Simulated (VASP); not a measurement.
**FeCo (Wairauite): how cutoff and mesh change the relaxed cell**

How far does the relaxed cell of FeCo (Wairauite) depend on cutoff and k mesh? The starting structure is a measured crystal structure from the Crystallography Open Database. The first relaxation on each setting starts from this cell expanded by 3 % in volume.

Program: VASP 6.6.1. Level of theory: Kohn-Sham DFT with plane waves and PAW; PBEsol. Results are calculated unless marked as measured.

**1. The structure**

Symmetry: Pm-3m, No. 221, cubic system. Conventional cell: a = 2.857 Å, b = 2.857 Å, c = 2.857 Å, α = 90.00°, β = 90.00°, γ = 90.00°. Nearest to Co lie 8 Fe at 2.47 Å. Nearest to Fe lie 8 Co at 2.47 Å. Farther neighbours are not listed.

As a file:

```xyz
2
Lattice="2.8570 0.0000 0.0000 0.0000 2.8570 0.0000 0.0000 0.0000 2.8570" Properties=species:S:1:pos:R:3 pbc="T T T"
Co    0.0000    0.0000    0.0000
Fe    1.4285    1.4285    1.4285
```

**2. Reference relaxation**

This run starts from the cell of an earlier relaxation, which isn't shown; the restart sets up the plane waves anew.

INCAR reads:

```
SYSTEM = FeCo
PREC = Accurate
ENCUT = 450
EDIFF = 1E-06
NELM = 100
ISMEAR = 1
SIGMA = 0.15
LREAL = .FALSE.
ALGO = Normal
GGA = PS
NBANDS = 18
ISPIN = 2
MAGMOM = 2 3
LASPH = .TRUE.
LMAXMIX = 4
LORBIT = 11
LWAVE = .FALSE.
LCHARG = .FALSE.
KPAR = 4
IBRION = 2
NSW = 50
ISIF = 3
EDIFFG = -0.006
```

POSCAR reads:

```
FeCo
1.0
    2.7977341008      0.0000000000      0.0000000000
    0.0000000000      2.7977341008      0.0000000000
    0.0000000000      0.0000000000      2.7977341008
Co Fe
1 1
Direct
    0.0000000000      0.0000000000      0.0000000000
    0.5000000000      0.5000000000      0.5000000000
```

KPOINTS reads:

```
Automatic mesh
0
Gamma
16 16 16
0 0 0
```

PAW data sets: Co and Fe (PBE family, release 64).

Launch:

```
mpirun -np 4 vasp_std
```

Log:

```text
[banner, memory and clock lines left out]
running    4 mpi-ranks, on    1 nodes
 distrk:  each k-point on    1 cores,    4 groups
 distr:  one band on    1 cores,    1 groups

 POSCAR found type information on POSCAR CoFe
 POSCAR found :  2 types and       2 ions
|                                                                             |
|               ----> ADVICE to this user running VASP <----                  |
|                                                                             |
|     You enforced a specific xc type in the INCAR file but a different       |
|     [... a line on the potential file left out ...]
|     I HOPE YOU KNOW WHAT YOU ARE DOING!                                     |
|                                                                             |

 LDA part: xc-table for (Slater+PW92), standard interpolation
 POSCAR, INCAR and KPOINTS ok, starting setup
 FFT: planning ... GRIDC
 FFT: planning ... GRID_SOFT
 FFT: planning ... GRID
 WAVECAR not read
 entering main loop
       N       E                     dE             d eps       ncg     rms          rms(c)
DAV:   1     0.736311373545E+02    0.73631E+02   -0.68614E+03 12568   0.111E+03
DAV:   2    -0.158054291905E+02   -0.89437E+02   -0.80594E+02 11962   0.209E+02
DAV:   3    -0.188437146299E+02   -0.30383E+01   -0.29639E+01 12984   0.504E+01
DAV:   4    -0.188878630997E+02   -0.44148E-01   -0.44115E-01 15370   0.504E+00
DAV:   5    -0.188888688790E+02   -0.10058E-02   -0.10057E-02 13266   0.664E-01    0.169E+01
DAV:   6    -0.169423366313E+02    0.19465E+01   -0.93183E+00 12676   0.605E+01    0.811E+00
DAV:   7    -0.170844049168E+02   -0.14207E+00   -0.26691E+00 14692   0.346E+01    0.102E+01
DAV:   8    -0.167525179182E+02    0.33189E+00   -0.20768E+00 14072   0.268E+01    0.470E+00
DAV:   9    -0.167249189571E+02    0.27599E-01   -0.84167E-02 17968   0.559E+00    0.199E+00
DAV:  10    -0.167098279931E+02    0.15091E-01   -0.76497E-03 18440   0.157E+00    0.430E-01
DAV:  11    -0.167097108369E+02    0.11716E-03   -0.86449E-04 16730   0.489E-01    0.181E-01
DAV:  12    -0.167097306540E+02   -0.19817E-04   -0.87417E-05 17228   0.168E-01    0.675E-02
DAV:  13    -0.167097266259E+02    0.40280E-05   -0.24347E-05 17802   0.883E-02    0.238E-02
DAV:  14    -0.167097265962E+02    0.29784E-07   -0.10443E-05 13094   0.587E-02    0.100E-02
DAV:  15    -0.167097267296E+02   -0.13346E-06   -0.20850E-06  7034   0.271E-02
   1 F= -.16709727E+02 E0= -.16709705E+02  d E =-.167097E+02  mag=     4.4402
 curvature:   0.00 expect dE= 0.000E+00 dE for cont linesearch  0.000E+00
 trial: gam= 0.00000 g(F)=  0.000E+00 g(S)=  0.744E-05 ort = 0.000E+00 (trialstep = 0.100E+01)
 search vector abs. value=  0.744E-05
 reached required accuracy - stopping structural energy minimisation
```

Run time: 26 s. Hardware: 4 MPI ranks of Intel Xeon Platinum 8488C (Sapphire Rapids), shared host; peak memory 0.75 GiB; 93 s of CPU time.

The logs omit lines about the potential files and the build; timing stands in the text.

OUTCAR, selected parts (step 2):

```text
ion  position               nearest neighbor table
   1  0.000  0.000  0.000-   2 2.42   2 2.42   2 2.42   2 2.42   2 2.42   2 2.42   2 2.42   2 2.42

  LATTYP: Found a simple cubic cell.
 ALAT       =     2.7977341008

 Subroutine GETGRP returns: Found 48 space group operations
 (whereof 48 operations were pure point group operations)

The static configuration has the point symmetry O_h .

 Found    165 irreducible k-points:

   k-points           NKPTS =    165   k-points in BZ     NKDIM =    165   number of bands    NBANDS=     18

   dimension x,y,z NGX =    20 NGY =   20 NGZ =   20
   dimension x,y,z NGXF=    40 NGYF=   40 NGZF=   40

   ENCUT  =  450.0 eV  33.07 Ry    5.75 a.u.   4.84  4.84  4.84*2*pi/ulx,y,z

   NELECT =      17.0000    total number of electrons

 k-points in reciprocal lattice and weights: Automatic mesh
   0.00000000  0.00000000  0.00000000       0.000
   0.06250000  0.00000000  0.00000000       0.001
   0.12500000  0.00000000  0.00000000       0.001
   0.18750000  0.00000000  0.00000000       0.001
   0.25000000  0.00000000  0.00000000       0.001
   0.31250000  0.00000000  0.00000000       0.001
   0.37500000  0.00000000  0.00000000       0.001
   0.43750000  0.00000000  0.00000000       0.001
   0.50000000  0.00000000  0.00000000       0.001
[...]
0.50000000  0.50000000  0.43750000       0.001
   0.50000000  0.50000000  0.50000000       0.000

 average (electrostatic) potential at core
       1 -80.1482       2 -40.9622

 E-fermi :   8.5251

 spin component 1
 k-point     1 :       0.0000    0.0000    0.0000
  band No.  band energies     occupation
    ...
      7       6.5902      1.00000
      8       6.5903      1.00000
      9       7.7354      1.00000
     10       7.7354      1.00000
     11       7.7354      1.00000
     12      17.8779      0.00000
     13      17.8779      0.00000
     14      17.8779      0.00000
     15      23.6965      0.00000
     16      23.6965      0.00000
    ...

 k-point     2 :       0.0625    0.0000    0.0000
  band No.  band energies     occupation
    ...
      7       6.5548      1.00000
      8       6.6043      1.00000
      9       7.6682      1.00000
     10       7.6682      1.00000
     11       7.7116      1.00000
     12      17.2601      0.00000
     13      18.0325      0.00000
     14      18.0325      0.00000
     15      23.7212      0.00000
     16      24.1677      0.00000
    ...

 k-point     3 :       0.1250    0.0000    0.0000
  band No.  band energies     occupation
    ...
      7       6.4495      1.00000
      8       6.6454      1.00000
      9       7.4813      1.00000
     10       7.4813      1.00000
     11       7.6413      1.00000
     12      15.8751      0.00000
     13      18.4811      0.00000
     14      18.4811      0.00000
     15      23.7964      0.00000
     16      25.0235      0.00000
    ...

 k-point     4 :       0.1875    0.0000    0.0000
  band No.  band energies     occupation
    ...
      7       6.2778      1.00000
      8       6.7118      1.00000
      9       7.2104      1.00000
     10       7.2104      1.00000
     11       7.5275      1.00000
     12      14.2584      0.00000
     13      19.1857      0.00000
     14      19.1857      0.00000
     15      23.9259      0.00000
     16      25.6760      0.00000
    ...

 k-point     5 :       0.2500    0.0000    0.0000
  band No.  band energies     occupation
    ...
      7       6.0458      1.00000
      8       6.8029      1.00000
      9       6.8970      1.00000
     10       6.8970      1.00000
     11       7.3749      1.00000
     12      12.6379      0.00000
     13      20.1009      0.00000
     14      20.1009      0.00000
     15      24.1157      0.00000
     16      26.1039      0.00000
    ...

 k-point     6 :       0.3125    0.0000    0.0000
  band No.  band energies     occupation
    ...
      7       5.8654      1.00000
      8       6.5773      1.00000
      9       6.5773      1.00000
     10       6.9249      1.00000
     11       7.1898      1.00000
     12      11.1202     -0.00000
     13      21.1852      0.00000
     14      21.1852      0.00000
     15      24.3738      0.00000
     16      26.4627      0.00000
    ...

  Total       -0.0101384     -0.0101384     -0.0101384      0.0000000      0.0000000      0.0000000
  in kB       -0.7417535     -0.7417535     -0.7417535      0.0000000      0.0000000      0.0000000
  external PRESSURE =      -0.7417535 kB  Pullay stress =       0.0000000 kB

  energy-cutoff  :      450.00
  volume of cell :       21.90
      direct lattice vectors                 reciprocal lattice vectors
     2.797734101  0.000000000  0.000000000     0.357432109  0.000000000  0.000000000
     0.000000000  2.797734101  0.000000000     0.000000000  0.357432109  0.000000000
     0.000000000  0.000000000  2.797734101     0.000000000  0.000000000  0.357432109

 POSITION                                       TOTAL-FORCE (eV/Angst)
 -----------------------------------------------------------------------------------
      0.00000      0.00000      0.00000         0.000000      0.000000      0.000000
      1.39887      1.39887      1.39887         0.000000      0.000000      0.000000
 -----------------------------------------------------------------------------------
    total drift:                               -0.000000      0.000000     -0.000000

  FREE ENERGIE OF THE ION-ELECTRON SYSTEM (eV)
  ---------------------------------------------------
  free  energy   TOTEN  =       -16.7097267296 eV

  energy  without entropy=      -16.7096607685  energy(sigma->0) =      -16.70970474

 reached required accuracy - stopping structural energy minimisation

 total charge
# of ion       s       p       d       tot
------------------------------------------
    1        0.504   0.554   7.268   8.326
    2        0.495   0.573   6.195   7.263
--------------------------------------------------
tot          0.999   1.127  13.463  15.589

 magnetization (x)
# of ion       s       p       d       tot
------------------------------------------
    1       -0.010  -0.047   1.789   1.733
    2       -0.002  -0.040   2.736   2.694
--------------------------------------------------
tot         -0.012  -0.086   4.526   4.428

[... 6 further parts left out ...]
```

The PAW data sets were made with PBE, which is usual practice but a small mismatch for other functionals. The run keeps the 48 symmetry operations of its start, so it cannot find a distortion of lower symmetry.

The reference relaxation ends at 10.949 Å³ an atom.

**3. Relaxation with a cutoff of 270 eV**

Against step 2 the input has ENCUT = 270. This run starts from the cell of an earlier relaxation, which isn't shown; the restart sets up the plane waves anew.

INCAR: that of step 2 with these lines changed.

```diff
@@ -2,3 +2,3 @@
 PREC = Accurate
-ENCUT = 450
+ENCUT = 270
 EDIFF = 1E-06
```

POSCAR reads:

```
FeCo
1.0
    2.7938840101      0.0000000000      0.0000000000
    0.0000000000      2.7938840101      0.0000000000
    0.0000000000      0.0000000000      2.7938840101
Co Fe
1 1
Direct
    0.0000000000      0.0000000000      0.0000000000
    0.5000000000      0.5000000000      0.5000000000
```

KPOINTS is that of step 2.

Launch:

```
mpirun -np 4 vasp_std
```

Log:

```text
[banner, memory and clock lines left out]
running    4 mpi-ranks, on    1 nodes
[...]
[... a notice as in an earlier step ...]

 LDA part: xc-table for (Slater+PW92), standard interpolation
 POSCAR, INCAR and KPOINTS ok, starting setup
[...]
entering main loop
       N       E                     dE             d eps       ncg     rms          rms(c)
DAV:   1     0.462917104783E+02    0.46292E+02   -0.50092E+03 13272   0.710E+02
DAV:   2    -0.172671198941E+02   -0.63559E+02   -0.56746E+02 12046   0.162E+02
DAV:   3    -0.188661330179E+02   -0.15990E+01   -0.15785E+01 12898   0.323E+01
DAV:   4    -0.188840220208E+02   -0.17889E-01   -0.17882E-01 13930   0.295E+00
[...]
DAV:  12    -0.167115571639E+02   -0.28966E-04   -0.12028E-04 15884   0.169E-01    0.577E-02
DAV:  13    -0.167115526465E+02    0.45174E-05   -0.28075E-05 18410   0.835E-02    0.186E-02
DAV:  14    -0.167115528696E+02   -0.22316E-06   -0.63825E-06 10020   0.417E-02
   1 F= -.16711553E+02 E0= -.16711538E+02  d E =-.167116E+02  mag=     4.4313
[...]
2 F= -.16709225E+02 E0= -.16709302E+02  d E =0.232836E-02  mag=     4.3913
 trial-energy change:    0.002328  1 .order    0.002766   -0.009282    0.014814
 step:   0.4116(harm=  0.3852)  dis= 0.00000  next Energy=   -16.713494 (dE=-0.194E-02)
[...]
N       E                     dE             d eps       ncg     rms          rms(c)
DAV:   1    -0.167570284656E+02   -0.47804E-01   -0.44363E-01 12400   0.106E+01    0.187E+00
DAV:   2    -0.167911841292E+02   -0.34156E-01   -0.47774E-01 13294   0.131E+01    0.411E+00
DAV:   3    -0.167273571941E+02    0.63827E-01   -0.52264E-01 13562   0.135E+01    0.184E+00
DAV:   4    -0.167146330486E+02    0.12724E-01   -0.33124E-02 15392   0.347E+00    0.492E-01
DAV:   5    -0.167140927115E+02    0.54034E-03   -0.12090E-03 13324   0.365E-01    0.199E-01
DAV:   6    -0.167136240207E+02    0.46869E-03   -0.56348E-04 17848   0.328E-01    0.328E-02
DAV:   7    -0.167136268299E+02   -0.28091E-05   -0.37709E-05 13006   0.711E-02    0.170E-02
DAV:   8    -0.167136283423E+02   -0.15124E-05   -0.10035E-06  7902   0.179E-02    0.108E-02
DAV:   9    -0.167136291723E+02   -0.83008E-06   -0.60873E-07  6108   0.840E-03
   3 F= -.16713629E+02 E0= -.16713647E+02  d E =-.207630E-02  mag=     4.4136
[...]
reached required accuracy - stopping structural energy minimisation
```

The job ended after 22 s (4 MPI ranks; peak memory 0.63 GiB).

Parts of OUTCAR (step 3):

```text
  Total        0.0028280      0.0028280      0.0028280      0.0000000      0.0000000     -0.0000000
  in kB        0.2099901      0.2099901      0.2099901      0.0000000      0.0000000     -0.0000000
  external PRESSURE =       0.2099901 kB  Pullay stress =       0.0000000 kB

 POSITION                                       TOTAL-FORCE (eV/Angst)
 -----------------------------------------------------------------------------------
      0.00000      0.00000      0.00000        -0.000000     -0.000000      0.000000
      1.39197      1.39197      1.39197         0.000000      0.000000      0.000000
 -----------------------------------------------------------------------------------
    total drift:                                0.000000      0.000000      0.000000

  FREE ENERGIE OF THE ION-ELECTRON SYSTEM (eV)
  ---------------------------------------------------
  free  energy   TOTEN  =       -16.7136291723 eV

  energy  without entropy=      -16.7136837631  energy(sigma->0) =      -16.71364737

 magnetization (x)
# of ion       s       p       d       tot
------------------------------------------
    1       -0.009  -0.047   1.783   1.727
    2       -0.003  -0.040   2.718   2.676
--------------------------------------------------
tot         -0.012  -0.087   4.502   4.403

[... 2 parts as in an earlier step ...]

[... 2 further parts left out ...]
[key lines of the parts left out:]
E-fermi :   8.7002
```

With a cutoff of 270 eV the cell ends at 10.788 Å³ an atom, -1.47 % from the reference, and since the restart alone still moved it by -1.1 % it may not have settled.

**4. Relaxation with a 9×9×9 mesh**

Against step 2 the input has a 9×9×9 mesh. This run starts from the cell of an earlier relaxation, which isn't shown; the restart sets up the plane waves anew.

INCAR: that of step 3 with these lines changed.

```diff
@@ -2,3 +2,3 @@
 PREC = Accurate
-ENCUT = 270
+ENCUT = 450
 EDIFF = 1E-06
```

POSCAR reads:

```
FeCo
1.0
    2.7930630799      0.0000000000      0.0000000000
    0.0000000000      2.7930630799      0.0000000000
    0.0000000000      0.0000000000      2.7930630799
Co Fe
1 1
Direct
    0.0000000000      0.0000000000      0.0000000000
    0.5000000000      0.5000000000      0.5000000000
```

KPOINTS reads:

```
Automatic mesh
0
Gamma
9 9 9
0 0 0
```

Launch:

```
mpirun -np 4 vasp_std
```

Log:

```text
[... set-up lines as in an earlier step ...]
 entering main loop
       N       E                     dE             d eps       ncg     rms          rms(c)
DAV:   1     0.751634336561E+02    0.75163E+02   -0.69416E+03  2640   0.112E+03
DAV:   2    -0.158253096413E+02   -0.90989E+02   -0.81952E+02  2540   0.210E+02
DAV:   3    -0.188369210538E+02   -0.30116E+01   -0.29467E+01  2728   0.503E+01
DAV:   4    -0.188810918958E+02   -0.44171E-01   -0.44132E-01  3338   0.507E+00
[...]
DAV:  13    -0.167134277097E+02    0.56009E-06   -0.27674E-05  3684   0.111E-01    0.185E-02
DAV:  14    -0.167134264803E+02    0.12294E-05   -0.43384E-06  2532   0.269E-02    0.983E-03
DAV:  15    -0.167134268042E+02   -0.32390E-06   -0.13624E-06  1326   0.236E-02
   1 F= -.16713427E+02 E0= -.16713567E+02  d E =-.167134E+02  mag=     4.3251
[...]
N       E                     dE             d eps       ncg     rms          rms(c)
DAV:   1    -0.167137328624E+02   -0.30638E-03   -0.32282E-03  2662   0.986E-01    0.161E-01
[...]
DAV:   4    -0.167134319195E+02    0.88544E-04   -0.25339E-04  3450   0.339E-01    0.398E-02
DAV:   5    -0.167134291278E+02    0.27917E-05   -0.93274E-06  2588   0.300E-02    0.143E-02
DAV:   6    -0.167134263027E+02    0.28252E-05   -0.17164E-06  1500   0.183E-02    0.263E-03
DAV:   7    -0.167134263358E+02   -0.33131E-07   -0.51877E-07  1278   0.788E-03
   2 F= -.16713426E+02 E0= -.16713581E+02  d E =0.468400E-06  mag=     4.3227
 trial-energy change:    0.000000  1 .order   -0.000001   -0.000023    0.000022
 step:   0.5153(harm=  0.5153)  dis= 0.00000  next Energy=   -16.713433 (dE=-0.597E-05)
[...]
N       E                     dE             d eps       ncg     rms          rms(c)
DAV:   1    -0.167135072363E+02   -0.80934E-04   -0.76347E-04  2664   0.479E-01    0.786E-02
DAV:   2    -0.167135730383E+02   -0.65802E-04   -0.86466E-04  2834   0.620E-01    0.174E-01
DAV:   3    -0.167134550954E+02    0.11794E-03   -0.88095E-04  2926   0.643E-01    0.764E-02
DAV:   4    -0.167134344160E+02    0.20679E-04   -0.57939E-05  3406   0.162E-01    0.197E-02
DAV:   5    -0.167134335479E+02    0.86812E-06   -0.21715E-06  2078   0.149E-02
   3 F= -.16713434E+02 E0= -.16713582E+02  d E =-.674370E-05  mag=     4.3239
[...]
reached required accuracy - stopping structural energy minimisation
```

Run time: 12 s. Hardware: 4 MPI ranks; peak memory 0.53 GiB; 47 s of CPU time.

OUTCAR, selected parts (step 4):

```text
  Total        0.0026962      0.0026962      0.0026962      0.0000000     -0.0000000      0.0000000
  in kB        0.1983830      0.1983830      0.1983830      0.0000000     -0.0000000      0.0000000
  external PRESSURE =       0.1983830 kB  Pullay stress =       0.0000000 kB

 POSITION                                       TOTAL-FORCE (eV/Angst)
 -----------------------------------------------------------------------------------
      0.00000      0.00000      0.00000         0.000000     -0.000000      0.000000
      1.39622      1.39622      1.39622        -0.000000      0.000000      0.000000
 -----------------------------------------------------------------------------------
    total drift:                               -0.000000      0.000000     -0.000000

  FREE ENERGIE OF THE ION-ELECTRON SYSTEM (eV)
  ---------------------------------------------------
  free  energy   TOTEN  =       -16.7134335479 eV

  energy  without entropy=      -16.7138794216  energy(sigma->0) =      -16.71358217

 magnetization (x)
# of ion       s       p       d       tot
------------------------------------------
    1       -0.012  -0.052   1.757   1.693
    2       -0.006  -0.045   2.674   2.623
--------------------------------------------------
tot         -0.018  -0.097   4.432   4.317

[... 1 part as in an earlier step ...]

[... 3 further parts left out ...]
[key lines of the parts left out:]
E-fermi :   8.6287
```

With a 9×9×9 mesh the cell ends at 10.887 Å³ an atom, -0.57 % from the reference.

[end of part 1 of 2]

[Lines on the potential files, build, host, timing and source positions are cut from VASP's logs without a mark.]

[Logs are printed without paths, hosts, clocks, repeated set-up lines and the standing remarks that a program may print on its own settings, such as how far it seeks lower states.]

[Hosts, paths, dates, database ids (printed as entryN), source tags and the programs' standing remarks are cut or masked in the printed files.]
